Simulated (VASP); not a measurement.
# WN2 (P-6m2): band edges, masses and strain, part 3 of 11

Wanted: where the band edges of WN2 lie, how heavy the carriers are and how strain moves the gap. The start is a computed cell from the Materials Project.

VASP 6.6.1, plane waves and PAW; the level of theory is named at each step.

So far, least gap on mesh and path (eV): step 3 (bands on a dense mesh, LDA) 1.16; step 5 (bands with spin-orbit coupling, LDA, spin-orbit coupling) 0.842.

### Step 6. Effective masses with spin-orbit coupling

Level of this step: LDA, spin-orbit coupling; plane waves and PAW (W, N) (VASP).

The masses are taken again with the coupling, at the edges of the step before.

File INCAR:

```
SYSTEM = WN2
PREC = Accurate
ENCUT = 520
EDIFF = 1E-08
NELM = 100
ISMEAR = 0
SIGMA = 0.02
LREAL = .FALSE.
ALGO = Normal
GGA = CA
LNONCOLLINEAR = .TRUE.
MAGMOM = 0 0 0 0 0 0 0 0 0
NBANDS = 28
GGA_COMPAT = .FALSE.
LASPH = .TRUE.
LSORBIT = .TRUE.
LMAXMIX = 4
LORBIT = 11
LWAVE = .FALSE.
LCHARG = .FALSE.
KPAR = 4
```

File POSCAR:

```
WN2
1.0
    2.9164120520      0.0000000000      0.0000000000
   -1.4582060260      2.5256869250      0.0000000000
    0.0000000000      0.0000000000      3.9011090000
W N
1 2
Direct
    0.6666666670      0.3333333330      0.5000000000
    0.0000000000      0.0000000000      0.8186871554
    0.0000000000      0.0000000000      0.1813128446
```

File KPOINTS:

```
Automatic mesh
0
Gamma
10 10 8
0 0 0
```

File KPOINTS_OPT:

```
points round the band edges
26
Reciprocal
  0.3333333300   0.3333333300   0.5000000000 1
  0.0000000000   0.0000000000   0.0333333300 1
  0.3296200388   0.3351899756   0.5000000000 1
  0.3370466212   0.3314766844   0.5000000000 1
  0.3333333300   0.3301175255   0.5000000000 1
  0.3333333300   0.3365491345   0.5000000000 1
  0.3333333300   0.3333333300   0.4950329538 1
  0.3333333300   0.3333333300   0.5049670462 1
  0.3194084882   0.3402957509   0.5000000000 1
  0.3472581718   0.3263709091   0.5000000000 1
  0.3333333300   0.3212740632   0.5000000000 1
  0.3333333300   0.3453925968   0.5000000000 1
  0.3333333300   0.3333333300   0.4813735766 1
  0.3333333300   0.3333333300   0.5186264234 1
 -0.0037132912   0.0018566456   0.0333333300 1
  0.0037132912  -0.0018566456   0.0333333300 1
  0.0000000000  -0.0032158045   0.0333333300 1
  0.0000000000   0.0032158045   0.0333333300 1
  0.0000000000   0.0000000000   0.0283662838 1
  0.0000000000   0.0000000000   0.0383003762 1
 -0.0139248418   0.0069624209   0.0333333300 1
  0.0139248418  -0.0069624209   0.0333333300 1
  0.0000000000  -0.0120592668   0.0333333300 1
  0.0000000000   0.0120592668   0.0333333300 1
  0.0000000000   0.0000000000   0.0147069066 1
  0.0000000000   0.0000000000   0.0519597534 1
```

The projector-augmented-wave data sets are W and N (LDA family, release 64).

Launch:

```sh
$ mpirun -np 4 vasp_ncl
```

What it wrote:

```text
[... set-up lines as in an earlier step ...]
 entering main loop
       N       E                     dE             d eps       ncg     rms          rms(c)
[... 12 cycles as in an earlier step ...]
DAV:  13    -0.341452350177E+02   -0.40458E-06   -0.14069E-06  7692   0.109E-02    0.174E-02
DAV:  14    -0.341452350821E+02   -0.64401E-07   -0.79843E-08  7160   0.245E-03    0.441E-03
DAV:  15    -0.341452350702E+02    0.11897E-07   -0.57725E-08  7036   0.196E-03    0.857E-04
DAV:  16    -0.341452350715E+02   -0.12972E-08   -0.59362E-09  4152   0.658E-04
   1 F= -.34145235E+02 E0= -.34145235E+02  d E =-.171475E-33  mag=    -0.0000    -0.0000     0.0000
 Start KPOINTS_OPT (optional k-point list driver)
k-point batch [1-26\26]
       N       E                     dE             ncg
DAV:   1     0.267064130767E+04   -0.75686E+04     1456
DAV:   2     0.383320559810E+03   -0.22873E+04     1892
DAV:   3     0.272814821274E+03   -0.11051E+03     1720
DAV:   4     0.271685734540E+03   -0.11291E+01     1676
DAV:   5     0.271670839331E+03   -0.14895E-01     1640
DAV:   6     0.271670403421E+03   -0.43591E-03     1732
DAV:   7     0.271670385583E+03   -0.17838E-04     1624
DAV:   8     0.271670384752E+03   -0.83066E-06     1692
DAV:   9     0.271670384711E+03   -0.40446E-07     1240
DAV:  10     0.271670384709E+03   -0.25294E-08     1044
```

The job ended after 78 s (4 MPI ranks of Intel Xeon Platinum 8488C (Sapphire Rapids), shared host; peak memory 1.5 GiB; 5.1 min of CPU time).

Parts of OUTCAR (step 6):

```text
   NELECT =      16.0000    total number of electrons

 E-fermi :   8.0798

 k-point     1 :       0.0000    0.0000    0.0000
  band No.  band energies     occupation
    ...
     12       5.6810      1.00000
     13       5.8803      1.00000
     14       5.8803      1.00000
     15       6.7219      1.00000
     16       6.7219      1.00000
     17       8.9704      0.00000
     18       8.9704      0.00000
     19       9.3948      0.00000
     20       9.3948      0.00000
     21      11.5464      0.00000
    ...

  Total       -2.0964037     -2.0964037     -2.2346256      0.0000000     -0.0000000     -0.0000000
  in kB     -116.8877547   -116.8877548   -124.5944971      0.0000000     -0.0000000     -0.0000000
  external PRESSURE =    -119.4566689 kB  Pullay stress =       0.0000000 kB

 POSITION                                       TOTAL-FORCE (eV/Angst)
 -----------------------------------------------------------------------------------
      1.45821      0.84190      1.95055         0.000000     -0.000000      0.000000
      0.00000      0.00000      3.19379        -0.000000      0.000000      0.017412
      0.00000      0.00000      0.70732        -0.000000      0.000000     -0.017412
 -----------------------------------------------------------------------------------
    total drift:                                0.000000     -0.000000      0.000000

  FREE ENERGIE OF THE ION-ELECTRON SYSTEM (eV)
  ---------------------------------------------------
  free  energy   TOTEN  =       -34.1452350715 eV

  energy  without entropy=      -34.1452350715  energy(sigma->0) =      -34.14523507

 Spin-Orbit-Coupling matrix elements
 Ion:    1  E_soc:     -0.3173340
 Ion:    2  E_soc:     -0.0003863
 Ion:    3  E_soc:     -0.0003863

 magnetization (x)
# of ion       s       p       d       tot
------------------------------------------
    1       -0.000  -0.000  -0.000  -0.000
    2       -0.000  -0.000   0.000  -0.000
    3        0.000   0.000   0.000   0.000
--------------------------------------------------
tot          0.000  -0.000  -0.000  -0.000

 magnetization (y)
# of ion       s       p       d       tot
------------------------------------------
    1        0.000   0.000   0.000   0.000
    2        0.000   0.000   0.000   0.000
    3        0.000   0.000   0.000   0.000
--------------------------------------------------
tot          0.000   0.000   0.000   0.000

 magnetization (z)
# of ion       s       p       d       tot
------------------------------------------
    1        0.000  -0.000   0.000  -0.000
    2        0.000   0.000   0.000   0.000
    3       -0.000   0.000   0.000   0.000
--------------------------------------------------
tot          0.000  -0.000   0.000  -0.000

[... 9 parts as in an earlier step ...]

[... 8 further parts left out ...]
```

This step gave:

* SCF cycles: 16
* pressure: -11.95 GPa

The spin moment in the PAW sphere vanishes on all atoms.

On-site spin-orbit energy by atom:

```
atom  on-site spin-orbit energy (eV)
  W1                          -0.317
  N2                           0.000
  N3                           0.000
```

Central differences; holes have negative curvature. Effective masses along the Cartesian axes:

```
edge  band from the gap  direction  step (Å⁻¹)  mass (electron masses)
 VBM                 -1          x       0.008                  -0.409
 VBM                 -1          y       0.008                 -0.4091
 VBM                 -1          z       0.008                 -0.3401
 VBM                 -1          x        0.03                 -0.4079
 VBM                 -1          y        0.03                 -0.4079
 VBM                 -1          z        0.03                 -0.3399
 CBM                  1          x       0.008                   1.516
 CBM                  1          y       0.008                   1.515
 CBM                  1          z       0.008                  0.3431
 CBM                  1          x        0.03                   1.519
 CBM                  1          y        0.03                   1.519
 CBM                  1          z        0.03                  0.3446
```

(Part 3 of 11 ends here.)

[Lines on the potential files, build, host, timing and source positions are cut from VASP's logs without a mark.]

[Logs are printed without paths, hosts, clocks, repeated set-up lines and the standing remarks that a program may print on its own settings, such as how far it seeks lower states.]

[Hosts, paths, dates, database ids (printed as entryN), source tags and the programs' standing remarks are cut or masked in the printed files.]

[In band tables of VASP the shares of atoms and orbitals are scaled to a sum of 1 inside the atoms' spheres.]

[Gaps and slopes under strain along one axis are those of the sampled path and mesh points; where strain splits equal valleys, another of them can be the edge.]
